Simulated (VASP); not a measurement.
# MnRu (P-6m2) in VASP: single point with PBEsol

Aim: the single point of MnRu with PBEsol.

Everything below comes from runs of VASP 6.6.1. Logs are shortened: lines on timing, memory, paths and dates and some standing lists are left out, and cuts for length are marked.

**1. The cell of the first run**

Symmetry: P-6m2, No. 187, hexagonal system. The conventional cell has a = 2.625 Å, b = 2.625 Å, c = 4.066 Å, α = 90.00°, β = 90.00°, γ = 120.00°. Within 3.3 Å of Mn (site symmetry -6m2) lie 6 Ru at 2.54 Å and 6 Mn at 2.63 Å. Within 3.3 Å of Ru (site symmetry -6m2) lie 6 Mn at 2.54 Å and 6 Ru at 2.63 Å.

**2. Single point, PBEsol, collinear spin, ferromagnetic start**

File POSCAR:

```
MnRu
1.0
    2.6252191426      0.0000000000      0.0000000000
   -1.3126095713      2.2735064680      0.0000000000
    0.0000000000      0.0000000000      4.0655071500
Mn Ru
1 1
Direct
    0.6666666667      0.3333333333      0.5000000000
    0.3333333333      0.6666666667      0.0000000000
```

File INCAR.step1:

```
  PREC = Accurate
  ENCUT = 520
  EDIFF = 1E-7
  ISMEAR = -1
  SIGMA = 0.05
  LREAL = False
  LASPH = True
  NELM = 150
  ALGO = Normal
  ISIF = 2
  LWAVE = False
  LCHARG = True
  ISPIN = 2
  MAGMOM = 4 1.5
  LMAXMIX = 4
  GGA = PS
  NBANDS = 24
```

File KPOINTS.step1:

```
Automatic mesh
0
Gamma
  13 13 7
```

File INCAR.step2:

```
  PREC = Accurate
  ENCUT = 520
  EDIFF = 1E-7
  ISMEAR = -5
  SIGMA = 0.05
  LREAL = False
  LASPH = True
  NELM = 150
  ALGO = Normal
  ISIF = 2
  LWAVE = False
  LCHARG = False
  ISPIN = 2
  MAGMOM = 4 1.5
  LORBIT = 11
  LMAXMIX = 4
  GGA = PS
  NEDOS = 1001
  ICHARG = 11
```

File KPOINTS.step2:

```
Automatic mesh
0
Gamma
  20 20 11
```

Potentials or basis: VASP PAW PBE potentials, release 64 (Mn_pv, Ru_pv).

Started as:

```console
cat potpaw_PBE.64/Mn_pv/POTCAR potpaw_PBE.64/Ru_pv/POTCAR > POTCAR
cp INCAR.step1 INCAR
cp KPOINTS.step1 KPOINTS
mpirun -np 1 vasp_std > vasp.out
cp INCAR.step2 INCAR
cp KPOINTS.step2 KPOINTS
mpirun -np 1 vasp_std > vasp.out
```

OUTCAR:

```text
PREC = Accurate
   ENCUT = 520
   EDIFF = 1E-7
   ISMEAR = -5
   LREAL = False
   LASPH = True
   NELM = 150
   ISIF = 2
   ISPIN = 2
   LORBIT = 11
   GGA = PS
   ICHARG = 11

 ion  position               nearest neighbor table
   1  0.667  0.333  0.500-   2 2.54   2 2.54   2 2.54   2 2.54   2 2.54   2 2.54
   2  0.333  0.667  0.000-   1 2.54   1 2.54   1 2.54   1 2.54   1 2.54   1 2.54

  LATTYP: Found a hexagonal cell.
 ALAT       =     2.6252191426
 C/A-ratio  =     1.5486353440

  Lattice vectors:

 A1 = (   2.6252191426,   0.0000000000,   0.0000000000)
 A2 = (  -1.3126095713,   2.2735064680,   0.0000000000)
 A3 = (   0.0000000000,   0.0000000000,   4.0655071500)

Analysis of symmetry for initial positions (statically):
=====================================================================
 Subroutine PRICEL returns:
 Original cell was already a primitive cell.

 Routine SETGRP: Setting up the symmetry group for a
 hexagonal supercell.

 Subroutine GETGRP returns: Found 12 space group operations
 (whereof 12 operations were pure point group operations)
 out of a pool of 24 trial point group operations.

The static configuration has the point symmetry D_3h.

Analysis of symmetry for dynamics (positions and initial velocities):
=====================================================================
 Subroutine PRICEL returns:
 Original cell was already a primitive cell.

 Routine SETGRP: Setting up the symmetry group for a
 hexagonal supercell.

 Subroutine GETGRP returns: Found 12 space group operations
 (whereof 12 operations were pure point group operations)
 out of a pool of 24 trial point group operations.

The dynamic configuration has the point symmetry D_3h.

Analysis of structural, dynamic, and magnetic symmetry:
=====================================================================
 Subroutine PRICEL returns:
 Original cell was already a primitive cell.

 Routine SETGRP: Setting up the symmetry group for a
 hexagonal supercell.

 Subroutine GETGRP returns: Found 12 space group operations
 (whereof 12 operations were pure point group operations)
 out of a pool of 24 trial point group operations.

The overall configuration has the point symmetry D_3h.

 Subroutine INISYM returns: Found 12 space group operations
 (whereof 12 operations are pure point group operations),
 and found     1 'primitive' translations

----------------------------------------------------------------------------------------

                                     Primitive cell

  volume of cell :      24.2648

  direct lattice vectors                    reciprocal lattice vectors
     2.625219143  0.000000000  0.000000000     0.380920581  0.219924600  0.000000000
    -1.312609571  2.273506468  0.000000000     0.000000000  0.439849199  0.000000000
     0.000000000  0.000000000  4.065507150     0.000000000  0.000000000  0.245971773

  length of vectors
     2.625219143  2.625219143  4.065507150     0.439849199  0.439849199  0.245971773

  position of ions in fractional coordinates (direct lattice)
     0.666666667  0.333333333  0.500000000
     0.333333333  0.666666667  0.000000000

  ion indices of the primitive-cell ions
   primitive index   ion index
                 1           1
                 2           2

----------------------------------------------------------------------------------------

 KPOINTS: Automatic mesh

Automatic generation of k-mesh.
 Grid dimensions read from file:
 generate k-points for:   20   20   11

 Generating k-lattice:

  Cartesian coordinates                     Fractional coordinates (reciprocal lattice)
     0.019046029  0.010996230  0.000000000     0.050000000  0.000000000  0.000000000
     0.000000000  0.021992460  0.000000000     0.000000000  0.050000000  0.000000000
     0.000000000  0.000000000  0.022361070     0.000000000  0.000000000  0.090909091

  Length of vectors
     0.021992460  0.021992460  0.022361070

  Shift w.r.t. Gamma in fractional coordinates (k-lattice)
     0.000000000  0.000000000  0.000000000

 TETIRR: Found   4310 inequivalent tetrahedra from    26400

 Subroutine IBZKPT returns following result:
 ===========================================

 Found    264 irreducible k-points:

 Following reciprocal coordinates:
            Coordinates               Weight
  0.000000  0.000000  0.000000      1.000000
  0.050000  0.000000  0.000000      6.000000
  0.100000  0.000000  0.000000      6.000000
  0.150000  0.000000  0.000000      6.000000
  0.200000  0.000000  0.000000      6.000000
  0.250000  0.000000  0.000000      6.000000
[... 16 lines left out ...]
  0.200000  0.100000  0.000000     12.000000
  0.250000  0.100000  0.000000     12.000000
 [... further k-points ...]
   k-points           NKPTS =    264   k-points in BZ     NKDIM =    264   number of bands    NBANDS=     20
   number of dos      NEDOS =   1001   number of ions     NIONS =      2
   total plane-waves  NPLWV =  12000
   dimension x,y,z NGX =    20 NGY =   20 NGZ =   30
   dimension x,y,z NGXF=    40 NGYF=   40 NGZF=   60
   ions per type =               1   1
   NGX,Y,Z   is equivalent  to a cutoff of  12.67, 12.67, 12.27 a.u.
   NGXF,Y,Z  is equivalent  to a cutoff of  25.33, 25.33, 24.54 a.u.
 SYSTEM =  unknown system
   PREC   = accura    normal or accurate (medium, high low for compatibility)
   ISTART =      0    job   : 0-new  1-cont  2-samecut
   ICHARG =     11    charge: 1-file 2-atom 10-const
   ISPIN  =      2    spin polarized calculation?
   LNONCOLLINEAR =      F non collinear calculations
   LSORBIT =      F    spin-orbit coupling
   LASPH  =      T    aspherical Exc in radial PAW
   ENCUT  =  520.0 eV  38.22 Ry    6.18 a.u.   4.88  4.88  7.56*2*pi/ulx,y,z
   NELM   =    150;   NELMIN=  2; NELMDL=  0     # of ELM steps
   EDIFF  = 0.1E-06   stopping-criterion for ELM
   LREAL  =      F    real-space projection
   EDIFFG = 0.1E-05   stopping-criterion for IOM
   NSW    =      0    number of steps for IOM
   IBRION =     -1    ionic relax: 0-MD 1-quasi-New 2-CG
   NFREE  =      0    steps in history (QN), initial steepest desc. (CG)
   ISIF   =      2    stress and relaxation
   ISYM   =      2    0-nonsym 1-usesym 2-fastsym
   POTIM  = 0.5000    time-step for ionic-motion
   TEBEG  =    0.0;   TEEND  =   0.0 temperature during run
   PSTRESS=    0.0 pullay stress
   NELECT =      27.0000    total number of electrons
   NUPDOWN=      -1.0000    fix difference up-down
   EMIN   =  10.00;   EMAX   =-10.00  energy-range for DOS
   EFERMI =   0.00;   METHOD = LEGACY
   ISMEAR =    -5;   SIGMA  =   0.05  broadening in eV -4-tet -1-fermi 0-gaus
   EFERMI_NEDOS =   21; number of points for ismear=-14 and -15
   IALGO  =     38    algorithm
   IMIX   =      4    mixing-type and parameters
     AMIX     =   0.40;   BMIX     =  1.00
     AMIX_MAG =   1.60;   BMIX_MAG =  1.00
  volume/ion in A,a.u.               =      12.13        81.87
  Fermi-wavevector in a.u.,A,eV,Ry     =   1.696435  3.205798 39.156100  2.877892
  Thomas-Fermi vector in A             =   2.777298
   LORBIT       =     11    0 simple, 1 ext, 2 COOP (PROOUT), +10 PAW based schemes
   GGA     = PS    functional components
   LHFCALC =     F    Hartree Fock is set to
   AEXX    =    0.0000 exact exchange contribution
   IVDW    =     0    specifies the selected vdW correction
   LEPSILON=     F    determine dielectric tensor
   LRPA    =     F    only Hartree local field effects (RPA)
 spin polarized calculation
 Fermi weights with tetrahedron method with Bloechl corrections
  energy-cutoff  :      520.00
  volume of cell :       24.26
 maximum number of plane-waves:       683
 NGX is ok and might be reduce to    20

 number of electron      27.0000017 magnetization      -0.0000082

 Free energy of the ion-electron system (eV)
  ---------------------------------------------------
  ext. energy  EPLUGINS =         0.00000000
  ---------------------------------------------------
  free energy    TOTEN  =       -19.82811189 eV

  energy without entropy =      -19.82811189  energy(sigma->0) =      -19.82811189

 E-fermi :  11.6434     XC(G=0): -14.2413

 val. band max:       11.6857845006   @ k =   0.4500   0.0500   0.1818
 cond. band min:      11.6211836987   @ k =   0.1000   0.1000   0.1818
 fundamental gap:     -0.0646008019
 Fermi energy:        11.6433893035

 spin component 1

 k-point     1 :       0.0000    0.0000    0.0000
  band No.  band energies     occupation
      1     -36.2530      1.00000
      2     -35.9628      1.00000
      3     -35.9628      1.00000
      4     -31.1903      1.00000
      5     -30.7290      1.00000
      6     -30.7290      1.00000
[... 12 lines left out ...]
     19      21.9640      0.00000
     20      22.0958      0.00000

 k-point     2 :       0.0500    0.0000    0.0000
  band No.  band energies     occupation
      1     -36.2509      1.00000
      2     -35.9711      1.00000
      3     -35.9648      1.00000
      4     -31.1880      1.00000
      5     -30.7545      1.00000
      6     -30.7348      1.00000
[... 12 lines left out ...]
     19      21.9591      0.00000
     20      22.0914      0.00000
[... 465 lines left out ...]
      3     -36.0155      1.00000
      4     -31.2617      1.00000
      5     -31.1375      1.00000
      6     -30.8830      1.00000
[... 12 lines left out ...]
     19      21.8445      0.00000
     20      22.0516      0.00000

 k-point    24 :       0.2500    0.1000    0.0000
  band No.  band energies     occupation
      1     -36.1944      1.00000
      2     -36.1845      1.00000
      3     -36.0306      1.00000
      4     -31.3970      1.00000
      5     -31.1231      1.00000
      6     -30.9269      1.00000
[... 12 lines left out ...]
     19      21.7562      0.00000
     20      22.0411      0.00000

 [... further k-points ...]

 spin component 2

 k-point     1 :       0.0000    0.0000    0.0000
  band No.  band energies     occupation
      1     -36.2530      1.00000
      2     -35.9628      1.00000
      3     -35.9628      1.00000
      4     -31.1903      1.00000
      5     -30.7290      1.00000
      6     -30.7290      1.00000
[... 12 lines left out ...]
     19      21.9640      0.00000
     20      22.0958      0.00000

 k-point     2 :       0.0500    0.0000    0.0000
  band No.  band energies     occupation
      1     -36.2509      1.00000
      2     -35.9711      1.00000
      3     -35.9648      1.00000
      4     -31.1880      1.00000
      5     -30.7545      1.00000
      6     -30.7348      1.00000
[... 12 lines left out ...]
     19      21.9591      0.00000
     20      22.0914      0.00000
[... 465 lines left out ...]
      3     -36.0155      1.00000
      4     -31.2617      1.00000
      5     -31.1375      1.00000
      6     -30.8830      1.00000
[... 12 lines left out ...]
     19      21.8445      0.00000
     20      22.0516      0.00000

 k-point    24 :       0.2500    0.1000    0.0000
  band No.  band energies     occupation
      1     -36.1944      1.00000
      2     -36.1845      1.00000
      3     -36.0306      1.00000
      4     -31.3970      1.00000
      5     -31.1231      1.00000
      6     -30.9269      1.00000
[... 12 lines left out ...]
     19      21.7561      0.00000
     20      22.0411      0.00000

 [... further k-points ...]

------------------------ aborting loop because EDIFF is reached ----------------------------------------

  FORCE on cell =-STRESS in cart. coord.  units (eV):
  Direction    XX          YY          ZZ          XY          YZ          ZX
  --------------------------------------------------------------------------------------
  -------------------------------------------------------------------------------------
  Total       -1.2373088     -1.2373088     -0.7755582      0.0000000      0.0000000      0.0000000
  in kB      -81.6981479    -81.6981479    -51.2092603      0.0000000      0.0000000      0.0000000
  external PRESSURE =     -71.5351854 kB  Pullay stress =       0.0000000 kB

 VOLUME and BASIS-vectors are now :
 -----------------------------------------------------------------------------
  energy-cutoff  :      520.00
  volume of cell :       24.26
      direct lattice vectors                 reciprocal lattice vectors
     2.625219143  0.000000000  0.000000000     0.380920581  0.219924600  0.000000000
    -1.312609571  2.273506468  0.000000000     0.000000000  0.439849199  0.000000000
     0.000000000  0.000000000  4.065507150     0.000000000  0.000000000  0.245971773

 POSITION                                       TOTAL-FORCE (eV/Angst)
 -----------------------------------------------------------------------------------
      1.31261      0.75784      2.03275         0.000000     -0.000000      0.000000
     -0.00000      1.51567      0.00000        -0.000000      0.000000      0.000000
 -----------------------------------------------------------------------------------
    total drift:                               -0.002223      0.001283     -0.000000

  FREE ENERGIE OF THE ION-ELECTRON SYSTEM (eV)
  ---------------------------------------------------
  free  energy   TOTEN  =       -19.8281118901 eV

  energy  without entropy=      -19.8281118901  energy(sigma->0) =      -19.82811189

 total charge

# of ion       s       p       d       tot
------------------------------------------
    1        0.394   6.369   5.115  11.878
    2        0.442   6.353   6.011  12.806
--------------------------------------------------
tot          0.836  12.721  11.126  24.684

 magnetization (x)

# of ion       s       p       d       tot
------------------------------------------
    1        0.000  -0.000  -0.000  -0.000
    2        0.000   0.000   0.000   0.000
--------------------------------------------------
tot          0.000  -0.000  -0.000  -0.000
```

It took 2.5 min on 1 thread of AMD EPYC 7R13 (Zen 3), shared host; peak memory 0.29 GiB.

What came out:

```
Net moment                                            : 0.00 μB per cell
Valence electrons inside the program's atomic spheres : Mn 11.88; Ru 12.81
```

Levels at points of the mesh, in eV from the Fermi level:
Spin up:
```tsv
k point	band 10	band 11	band 12	band 13	band 14	band 15	band 16	band 17
(0.00, 0.00, 0.00)	-2.35	-1.20	-0.77	-0.77	-0.71	-0.71	1.42	1.46
(0.50, 0.00, 0.00)	-2.24	-1.73	-1.10	-0.59	1.33	2.05	2.23	3.60
```
Spin down:
```
           k point  band 11  band 12  band 13  band 14  band 15  band 16
(0.00, 0.00, 0.00)    -1.20    -0.77    -0.77    -0.71    -0.71     1.42
(0.50, 0.00, 0.00)    -1.73    -1.10    -0.59     1.33     2.05     2.23
```

Caveat: the moments typed at the start vanished in this run; the PAW data sets were made with another functional, which shifts forces and pressure a little.
